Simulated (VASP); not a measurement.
# HfOs (Pm-3m) in VASP: further runs

Runs on HfOs. Level: PBEsol. Tasks: single point.

Program: VASP 6.6.1. These are calculated values, not measurements. Logs are shortened: lines on timing, memory, paths and dates and some standing lists are left out, and cuts for length are marked.

## Step 1: The cell of the first run

It takes space group Pm-3m (No. 221, cubic). Conventional cell: a = 3.239 Å, b = 3.239 Å, c = 3.239 Å, α = 90.00°, β = 90.00°, γ = 90.00°. Within 3.7 Å of Hf (site symmetry m-3m) lie 8 Os at 2.81 Å and 6 Hf at 3.24 Å. Os (site symmetry m-3m) has 8 Hf at 2.81 Å and 6 Os at 3.24 Å within 3.7 Å.

## Step 2: Single point, PBEsol

INCAR reads:

```
SYSTEM = HfOs
PREC = Accurate ; ENCUT = 520
EDIFF = 1E-7 ; ISMEAR = 0
SIGMA = 0.15 ; LREAL = .False.
LASPH = .True. ; NELM = 60
ALGO = Normal ; ISIF = 2
LWAVE = .False. ; LCHARG = .False.
GGA = PS ; NBANDS = 16
```

KPOINTS reads:

```
Automatic mesh
0
Gamma
  14 14 14
  0 0 0
```

POSCAR reads:

```
HfOs
1.0
    3.2390000000      0.0000000000      0.0000000000
    0.0000000000      3.2390000000      0.0000000000
    0.0000000000      0.0000000000      3.2390000000
Hf Os
1 1
Direct
    0.0000000000      0.0000000000      0.0000000000
    0.5000000000      0.5000000000      0.5000000000
```

Potentials or basis: VASP PAW PBE potentials, release 64 (Hf_pv, Os).

The run is started by

```
$ cat potpaw_PBE.64/Hf_pv/POTCAR potpaw_PBE.64/Os/POTCAR > POTCAR
$ mpirun -np 1 vasp_std > vasp.out
```

OUTCAR:

```text
SYSTEM = HfOs
   PREC = Accurate
   ENCUT = 520
   EDIFF = 1E-7
   ISMEAR = 0
   LREAL = .False.
   LASPH = .True.
   NELM = 60
   ISIF = 2
   GGA = PS

 ion  position               nearest neighbor table
   1  0.000  0.000  0.000-   2 2.81   2 2.81   2 2.81   2 2.81   2 2.81   2 2.81   2 2.81   2 2.81

   2  0.500  0.500  0.500-   1 2.81   1 2.81   1 2.81   1 2.81   1 2.81   1 2.81   1 2.81   1 2.81

  LATTYP: Found a simple cubic cell.
 ALAT       =     3.2390000000

  Lattice vectors:

 A1 = (   3.2390000000,   0.0000000000,   0.0000000000)
 A2 = (   0.0000000000,   3.2390000000,   0.0000000000)
 A3 = (   0.0000000000,   0.0000000000,   3.2390000000)

Analysis of symmetry for initial positions (statically):
=====================================================================
 Subroutine PRICEL returns:
 Original cell was already a primitive cell.

 Routine SETGRP: Setting up the symmetry group for a
 simple cubic supercell.

 Subroutine GETGRP returns: Found 48 space group operations
 (whereof 48 operations were pure point group operations)
 out of a pool of 48 trial point group operations.

The static configuration has the point symmetry O_h .

Analysis of symmetry for dynamics (positions and initial velocities):
=====================================================================
 Subroutine PRICEL returns:
 Original cell was already a primitive cell.

 Routine SETGRP: Setting up the symmetry group for a
 simple cubic supercell.

 Subroutine GETGRP returns: Found 48 space group operations
 (whereof 48 operations were pure point group operations)
 out of a pool of 48 trial point group operations.

The dynamic configuration has the point symmetry O_h .

 Subroutine INISYM returns: Found 48 space group operations
 (whereof 48 operations are pure point group operations),
 and found     1 'primitive' translations

----------------------------------------------------------------------------------------

                                     Primitive cell

  volume of cell :      33.9807

  direct lattice vectors                    reciprocal lattice vectors
     3.239000000  0.000000000  0.000000000     0.308737265  0.000000000  0.000000000
     0.000000000  3.239000000  0.000000000     0.000000000  0.308737265  0.000000000
     0.000000000  0.000000000  3.239000000     0.000000000  0.000000000  0.308737265

  length of vectors
     3.239000000  3.239000000  3.239000000     0.308737265  0.308737265  0.308737265

  position of ions in fractional coordinates (direct lattice)
     0.000000000  0.000000000  0.000000000
     0.500000000  0.500000000  0.500000000

  ion indices of the primitive-cell ions
   primitive index   ion index
                 1           1
                 2           2

----------------------------------------------------------------------------------------

 KPOINTS: Automatic mesh

Automatic generation of k-mesh.
 Grid dimensions read from file:
 generate k-points for:   14   14   14

 Generating k-lattice:

  Cartesian coordinates                     Fractional coordinates (reciprocal lattice)
     0.022052662  0.000000000  0.000000000     0.071428571  0.000000000  0.000000000
     0.000000000  0.022052662  0.000000000     0.000000000  0.071428571  0.000000000
     0.000000000  0.000000000  0.022052662     0.000000000  0.000000000  0.071428571

  Length of vectors
     0.022052662  0.022052662  0.022052662

  Shift w.r.t. Gamma in fractional coordinates (k-lattice)
     0.000000000  0.000000000  0.000000000

 Subroutine IBZKPT returns following result:
 ===========================================

 Found    120 irreducible k-points:

 Following reciprocal coordinates:
            Coordinates               Weight
  0.000000  0.000000  0.000000      1.000000
  0.071429  0.000000  0.000000      6.000000
  0.142857  0.000000  0.000000      6.000000
  0.214286  0.000000  0.000000      6.000000
  0.285714  0.000000  0.000000      6.000000
  0.357143  0.000000  0.000000      6.000000
[... 16 lines left out ...]
  0.285714  0.214286  0.000000     24.000000
  0.357143  0.214286  0.000000     24.000000
 [... further k-points ...]
   k-points           NKPTS =    120   k-points in BZ     NKDIM =    120   number of bands    NBANDS=     16
   number of dos      NEDOS =    301   number of ions     NIONS =      2
   total plane-waves  NPLWV =  13824
   dimension x,y,z NGX =    24 NGY =   24 NGZ =   24
   dimension x,y,z NGXF=    48 NGYF=   48 NGZF=   48
   ions per type =               1   1
   NGX,Y,Z   is equivalent  to a cutoff of  12.32, 12.32, 12.32 a.u.
   NGXF,Y,Z  is equivalent  to a cutoff of  24.64, 24.64, 24.64 a.u.
 SYSTEM =  HfOs
   PREC   = accura    normal or accurate (medium, high low for compatibility)
   ISTART =      0    job   : 0-new  1-cont  2-samecut
   ICHARG =      2    charge: 1-file 2-atom 10-const
   ISPIN  =      1    spin polarized calculation?
   LNONCOLLINEAR =      F non collinear calculations
   LSORBIT =      F    spin-orbit coupling
   LASPH  =      T    aspherical Exc in radial PAW
   ENCUT  =  520.0 eV  38.22 Ry    6.18 a.u.   6.02  6.02  6.02*2*pi/ulx,y,z
   NELM   =     60;   NELMIN=  2; NELMDL= -5     # of ELM steps
   EDIFF  = 0.1E-06   stopping-criterion for ELM
   LREAL  =      F    real-space projection
   EDIFFG = 0.1E-05   stopping-criterion for IOM
   NSW    =      0    number of steps for IOM
   IBRION =     -1    ionic relax: 0-MD 1-quasi-New 2-CG
   NFREE  =      0    steps in history (QN), initial steepest desc. (CG)
   ISIF   =      2    stress and relaxation
   ISYM   =      2    0-nonsym 1-usesym 2-fastsym
   POTIM  = 0.5000    time-step for ionic-motion
   TEBEG  =    0.0;   TEEND  =   0.0 temperature during run
   PSTRESS=    0.0 pullay stress
   NELECT =      18.0000    total number of electrons
   NUPDOWN=      -1.0000    fix difference up-down
   EMIN   =  10.00;   EMAX   =-10.00  energy-range for DOS
   EFERMI =   0.00;   METHOD = LEGACY
   ISMEAR =     0;   SIGMA  =   0.15  broadening in eV -4-tet -1-fermi 0-gaus
   EFERMI_NEDOS =   21; number of points for ismear=-14 and -15
   IALGO  =     38    algorithm
   IMIX   =      4    mixing-type and parameters
     AMIX     =   0.40;   BMIX     =  1.00
     AMIX_MAG =   1.60;   BMIX_MAG =  1.00
  volume/ion in A,a.u.               =      16.99       114.66
  Fermi-wavevector in a.u.,A,eV,Ry     =   1.324610  2.503150 23.872671  1.754592
  Thomas-Fermi vector in A             =   2.454132
   LORBIT       =      0    0 simple, 1 ext, 2 COOP (PROOUT), +10 PAW based schemes
   GGA     = PS    functional components
   LHFCALC =     F    Hartree Fock is set to
   AEXX    =    0.0000 exact exchange contribution
   IVDW    =     0    specifies the selected vdW correction
   LEPSILON=     F    determine dielectric tensor
   LRPA    =     F    only Hartree local field effects (RPA)
 non-spin polarized calculation
 Gauss-broadening in eV      SIGMA  =   0.15
  energy-cutoff  :      520.00
  volume of cell :       33.98
 maximum number of plane-waves:       934
   NGX = 13   NGY = 13   NGZ = 13

 number of electron      18.0000002 magnetization

 Free energy of the ion-electron system (eV)
  ---------------------------------------------------
  ext. energy  EPLUGINS =         0.00000000
  ---------------------------------------------------
  free energy    TOTEN  =       -24.14004559 eV

  energy without entropy =      -24.13770729  energy(sigma->0) =      -24.13887644

 E-fermi :   6.9013     XC(G=0): -12.8725

 val. band max:        6.8466615641   @ k =   0.5000   0.3571   0.0000
 cond. band min:       6.9348385945   @ k =   0.5000   0.4286   0.1429
 fundamental gap:      0.0881770304
 Fermi energy:         6.9012675383

 k-point     1 :       0.0000    0.0000    0.0000
  band No.  band energies     occupation
      1     -23.3539      2.00000
      2     -23.3539      2.00000
      3     -23.3539      2.00000
      4      -2.0947      2.00000
      5       1.6157      2.00000
      6       1.6157      2.00000
[... 8 lines left out ...]
     15      15.0125      0.00000
     16      15.0125      0.00000

 k-point     2 :       0.0714    0.0000    0.0000
  band No.  band energies     occupation
      1     -23.3748      2.00000
      2     -23.3531      2.00000
      3     -23.3531      2.00000
      4      -1.9768      2.00000
      5       1.6701      2.00000
      6       1.7035      2.00000
[... 8 lines left out ...]
     15      14.5855      0.00000
     16      15.7985      0.00000

 k-point     3 :       0.1429    0.0000    0.0000
  band No.  band energies     occupation
      1     -23.4330      2.00000
      2     -23.3509      2.00000
      3     -23.3509      2.00000
      4      -1.6305      2.00000
      5       1.8312      2.00000
      6       1.9496      2.00000
[... 8 lines left out ...]
     15      13.6327      0.00000
     16      17.2216      0.00000

 k-point     4 :       0.2143    0.0000    0.0000
  band No.  band energies     occupation
      1     -23.5159      2.00000
      2     -23.3478      2.00000
      3     -23.3478      2.00000
      4      -1.0786      2.00000
      5       2.0920      2.00000
      6       2.2984      2.00000
[... 8 lines left out ...]
     15      12.7075      0.00000
     16      18.8178      0.00000
[... 324 lines left out ...]
 k-point    22 :       0.2143    0.2143    0.0000
  band No.  band energies     occupation
      1     -23.5152      2.00000
      2     -23.4827      2.00000
      3     -23.3377      2.00000
      4      -0.2667      2.00000
      5       2.3987      2.00000
      6       2.9996      2.00000
[... 8 lines left out ...]
     15      14.5110      0.00000
     16      16.7588      0.00000

 k-point    23 :       0.2857    0.2143    0.0000
  band No.  band energies     occupation
      1     -23.5862      2.00000
      2     -23.4865      2.00000
      3     -23.3318      2.00000
      4       0.2680      2.00000
      5       2.4917      2.00000
      6       3.4384      2.00000
[... 8 lines left out ...]
     15      13.9203      0.00000
     16      17.4271      0.00000

 k-point    24 :       0.3571    0.2143    0.0000
  band No.  band energies     occupation
      1     -23.6595      2.00000
      2     -23.4795      2.00000
      3     -23.3266      2.00000
      4       0.8394      2.00000
      5       2.4778      2.00000
      6       3.7603      2.00000
[... 8 lines left out ...]
     15      13.3691      0.00000
     16      18.3029      0.00000

 [... further k-points ...]

------------------------ aborting loop because EDIFF is reached ----------------------------------------

  FORCE on cell =-STRESS in cart. coord.  units (eV):
  Direction    XX          YY          ZZ          XY          YZ          ZX
  --------------------------------------------------------------------------------------
  -------------------------------------------------------------------------------------
  Total       -0.8873706     -0.8873706     -0.8873706     -0.0000000      0.0000000      0.0000000
  in kB      -41.8391407    -41.8391407    -41.8391407     -0.0000000      0.0000000      0.0000000
  external PRESSURE =     -41.8391407 kB  Pullay stress =       0.0000000 kB

 VOLUME and BASIS-vectors are now :
 -----------------------------------------------------------------------------
  energy-cutoff  :      520.00
  volume of cell :       33.98
      direct lattice vectors                 reciprocal lattice vectors
     3.239000000  0.000000000  0.000000000     0.308737265  0.000000000  0.000000000
     0.000000000  3.239000000  0.000000000     0.000000000  0.308737265  0.000000000
     0.000000000  0.000000000  3.239000000     0.000000000  0.000000000  0.308737265

 POSITION                                       TOTAL-FORCE (eV/Angst)
 -----------------------------------------------------------------------------------
      0.00000      0.00000      0.00000         0.000000      0.000000      0.000000
      1.61950      1.61950      1.61950         0.000000      0.000000      0.000000
 -----------------------------------------------------------------------------------
    total drift:                                0.000000      0.000000     -0.000000

  FREE ENERGIE OF THE ION-ELECTRON SYSTEM (eV)
  ---------------------------------------------------
  free  energy   TOTEN  =       -24.1400455913 eV

  energy  without entropy=      -24.1377072873  energy(sigma->0) =      -24.13887644
```

Wall time 35 s (1 thread of Intel Xeon 8259CL, shared host); peak memory 0.19 GiB.

Results:

```
Free energy            : -24.1400 eV
Pressure               : -4.2 GPa
Band gap on the k mesh : zero (band 9 reaches 7.62 eV, above the bottom of band 10 at 6.23 eV)
```

Caveat: the PAW data sets were made with another functional, which shifts forces and pressure a little; spin-orbit coupling is left out, which moves the levels of the heavy elements.

## Step 3: Single point, PBEsol

INCAR reads:

```
SYSTEM = HfOs
ALGO = Fast ; EDIFF = 1E-6
ENCUT = 520 ; GGA = PS
ISIF = 2 ; ISMEAR = 0
LASPH = .TRUE. ; LCHARG = .TRUE.
LELF = .TRUE. ; LREAL = .FALSE.
LVHAR = .TRUE. ; LWAVE = .FALSE.
NBANDS = 16 ; NELM = 100
PREC = Accurate ; SIGMA = 0.15
```

KPOINTS reads:

```
k-points
0
G
  16 16 16
  0 0 0
```

POSCAR is that of step 2.

Potentials or basis: VASP PAW PBE potentials, release 64 (Hf_pv, Os).

The run is started by

```
$ cat potpaw_PBE.64/Hf_pv/POTCAR potpaw_PBE.64/Os/POTCAR > POTCAR
$ mpirun -np 1 vasp_std > vasp.out
```

OUTCAR:

```text
SYSTEM = HfOs
   EDIFF = 1E-6
   ENCUT = 520
   GGA = PS
   ISIF = 2
   ISMEAR = 0
   LASPH = .TRUE.
   LREAL = .FALSE.
   NELM = 100
   PREC = Accurate

 ion  position               nearest neighbor table
   1  0.000  0.000  0.000-   2 2.81   2 2.81   2 2.81   2 2.81   2 2.81   2 2.81   2 2.81   2 2.81

   2  0.500  0.500  0.500-   1 2.81   1 2.81   1 2.81   1 2.81   1 2.81   1 2.81   1 2.81   1 2.81

  LATTYP: Found a simple cubic cell.
 ALAT       =     3.2390000000

  Lattice vectors:

 A1 = (   3.2390000000,   0.0000000000,   0.0000000000)
 A2 = (   0.0000000000,   3.2390000000,   0.0000000000)
 A3 = (   0.0000000000,   0.0000000000,   3.2390000000)

Analysis of symmetry for initial positions (statically):
=====================================================================
 Subroutine PRICEL returns:
 Original cell was already a primitive cell.

 Routine SETGRP: Setting up the symmetry group for a
 simple cubic supercell.

 Subroutine GETGRP returns: Found 48 space group operations
 (whereof 48 operations were pure point group operations)
 out of a pool of 48 trial point group operations.

The static configuration has the point symmetry O_h .

[... 156 lines left out ...]
  ---------------------------------------------------
  free energy    TOTEN  =       -24.13831625 eV

  energy without entropy =      -24.13542298  energy(sigma->0) =      -24.13686961

 E-fermi :   6.8972     XC(G=0): -12.8724

 val. band max:        6.8300422552   @ k =   0.3750   0.0625   0.0000
 cond. band min:       6.9019163797   @ k =   0.5000   0.1250   0.0000
 fundamental gap:      0.0718741246
 Fermi energy:         6.8971789304

 k-point     1 :       0.0000    0.0000    0.0000
  band No.  band energies     occupation
      1     -23.3535      2.00000
      2     -23.3535      2.00000
      3     -23.3535      2.00000
      4      -2.0944      2.00000
      5       1.6168      2.00000
      6       1.6168      2.00000
[... 433 lines left out ...]
      3     -23.3315      2.00000
      4       1.8870      2.00000
      5       2.3422      2.00000
      6       3.4659      2.00000
[... 8 lines left out ...]
     15      13.1440      0.00000
     16      20.4826      0.00000

 [... further k-points ...]
[... 5 lines left out ...]
  --------------------------------------------------------------------------------------
  -------------------------------------------------------------------------------------
  Total       -0.9003644     -0.9003644     -0.9003644     -0.0000000     -0.0000000      0.0000000
  in kB      -42.4517966    -42.4517966    -42.4517966     -0.0000000     -0.0000000      0.0000000
  external PRESSURE =     -42.4517966 kB  Pullay stress =       0.0000000 kB

 VOLUME and BASIS-vectors are now :
 -----------------------------------------------------------------------------
  energy-cutoff  :      520.00
  volume of cell :       33.98
      direct lattice vectors                 reciprocal lattice vectors
     3.239000000  0.000000000  0.000000000     0.308737265  0.000000000  0.000000000
     0.000000000  3.239000000  0.000000000     0.000000000  0.308737265  0.000000000
     0.000000000  0.000000000  3.239000000     0.000000000  0.000000000  0.308737265

 POSITION                                       TOTAL-FORCE (eV/Angst)
 -----------------------------------------------------------------------------------
      0.00000      0.00000      0.00000         0.000000      0.000000      0.000000
      1.61950      1.61950      1.61950         0.000000      0.000000      0.000000
 -----------------------------------------------------------------------------------
    total drift:                                0.000000      0.000000     -0.000000

  FREE ENERGIE OF THE ION-ELECTRON SYSTEM (eV)
  ---------------------------------------------------
  free  energy   TOTEN  =       -24.1383162474 eV

  energy  without entropy=      -24.1354229759  energy(sigma->0) =      -24.13686961
```

OSZICAR:

```text
N       E                     dE             d eps       ncg     rms          rms(c)
DAV:   1     0.692070554348E+02    0.69207E+02   -0.92136E+03  5280   0.107E+03
DAV:   2    -0.220260304385E+02   -0.91233E+02   -0.82893E+02  6256   0.287E+02
DAV:   3    -0.251280860881E+02   -0.31021E+01   -0.30573E+01  6776   0.393E+01
DAV:   4    -0.251544228137E+02   -0.26337E-01   -0.26331E-01  6392   0.439E+00
DAV:   5    -0.251547905130E+02   -0.36770E-03   -0.36769E-03  6840   0.418E-01    0.698E+01
RMM:   6    -0.244051298535E+02    0.74966E+00   -0.75432E-01  5324   0.576E+00    0.373E+01
RMM:   7    -0.242463153481E+02    0.15881E+00   -0.98990E-01  6731   0.635E+00    0.119E+01
RMM:   8    -0.241454624401E+02    0.10085E+00   -0.27589E-01  5515   0.413E+00    0.211E+00
RMM:   9    -0.241388935384E+02    0.65689E-02   -0.31128E-02  5735   0.193E+00    0.871E-01
RMM:  10    -0.241385152893E+02    0.37825E-03   -0.96168E-03  6186   0.523E-01    0.200E-01
RMM:  11    -0.241383275893E+02    0.18770E-03   -0.15854E-03  6038   0.359E-01    0.580E-01
RMM:  12    -0.241383178806E+02    0.97087E-05   -0.44967E-04  6988   0.138E-01    0.171E-01
RMM:  13    -0.241383217959E+02   -0.39152E-05   -0.41057E-05  6743   0.439E-02    0.185E-01
RMM:  14    -0.241383185254E+02    0.32705E-05   -0.10573E-05  5978   0.232E-02    0.187E-01
RMM:  15    -0.241383169080E+02    0.16174E-05   -0.30323E-06  5422   0.149E-02    0.157E-01
RMM:  16    -0.241383162474E+02    0.66059E-06   -0.11183E-06  3923   0.536E-03
   1 F= -.24138316E+02 E0= -.24136870E+02  d E =-.289327E-02
```

stdout:

```text
POSCAR found type information on POSCAR HfOs
 POSCAR found :  2 types and       2 ions
 scaLAPACK will be used
 -----------------------------------------------------------------------------
|                                                                             |
|                                                                             |
|     You enforced a specific xc type in the INCAR file but a different       |
|     I HOPE YOU KNOW WHAT YOU ARE DOING!                                     |
|                                                                             |
 -----------------------------------------------------------------------------

 LDA part: xc-table for (Slater+PW92), standard interpolation
 POSCAR, INCAR and KPOINTS ok, starting setup
 FFT: planning ... GRIDC
 FFT: planning ... GRID_SOFT
 FFT: planning ... GRID
 WAVECAR not read
 entering main loop
```

Wall time 61 s (1 thread of Intel Xeon 8259CL, shared host); peak memory 0.22 GiB.

Results:

```
Free energy            : -24.1383 eV
Pressure               : -4.2 GPa
Band gap on the k mesh : zero (band 9 reaches 7.64 eV, above the bottom of band 10 at 6.24 eV)
```

Levels at points of the mesh, in eV from the Fermi level:
```
           k point  band 7  band 8  band 9  band 10  band 11  band 12
(0.00, 0.00, 0.00)   -1.52   -1.52   -1.52     2.55     2.55     6.12
(0.50, 0.00, 0.00)   -1.71   -1.71   -0.90    -0.61     1.10     1.41
(0.50, 0.50, 0.00)   -3.31    0.57    0.73     0.90     0.90     3.33
(0.50, 0.50, 0.50)   -2.01   -2.01   -2.01     0.67     0.67     4.24
```

Caveat: the PAW data sets were made with another functional, which shifts forces and pressure a little; spin-orbit coupling is left out, which moves the levels of the heavy elements.
